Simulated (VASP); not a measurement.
**TaW: single point with PBEsol**

The system is TaW.

```
Ta W
1.0
     1.61413   -2.30703    0.00000
     1.61413    2.30703    0.00000
     0.00000    0.00000    4.52140
Ta W
1 1
Direct
  0.89500 0.89500 0.89500
  0.60500 0.60500 0.60500
```

The cell comes from a database or a generator and needn't be the stable form of this composition.

The cell isn't the ideal one: shortest bond scaled by 0.58, PAW files.

```
Program                : VASP 6.6.1
Task                   : single point
Functional             : PBEsol
Potentials or basis    : VASP PAW PBE potentials, release 64 (Ta_pv, W_sv)
Cutoff                 : 520 eV
k mesh                 : 11 × 11 × 7
Occupations            : fermi-dirac, width 0.05 eV
Spin                   : no spin polarisation
Dipole correction      : no
Further INCAR settings : ALGO = Normal; EDIFF = 1e-06; NBANDS = 20
```

The pressure is 227.8 GPa. The largest force is 77.401 eV/Å. The band gap on the k mesh is none (metal or under the smearing width).

Forces in eV/Å, atoms in the order of the input:
```
Ta   42.213   0.000  64.876
W   -42.213   0.000 -64.876
```

Stress tensor (GPa, compression positive):
```
238.84   0.00 259.87
  0.00  53.62   0.00
259.87   0.00 390.99
```

Levels at points of the mesh, in eV from the Fermi level:
| k point | band 10 | band 11 | band 12 | band 13 | band 14 | band 15 | band 16 | band 17 |
| --- | --- | --- | --- | --- | --- | --- | --- | --- |
| (0.00, 0.00, 0.00) | -5.65 | -4.06 | -3.33 | -1.47 | 1.72 | 1.95 | 4.71 | 6.07 |

Run time: 90 s on 1 thread of Intel(R) Xeon(R) Platinum 8259CL CPU @ 2.50GHz (Skylake/Cascade Lake) (shared host), peak memory 0.28 GiB.

Caveat: the cell as given lies far from equilibrium; so large a pressure means that the cell lies far from this level's equilibrium, or that cutoff or potentials fall short; the potentials were made for another functional, which shifts forces and pressure. The run has no spin-orbit coupling, so splittings on Ta, W are missing.
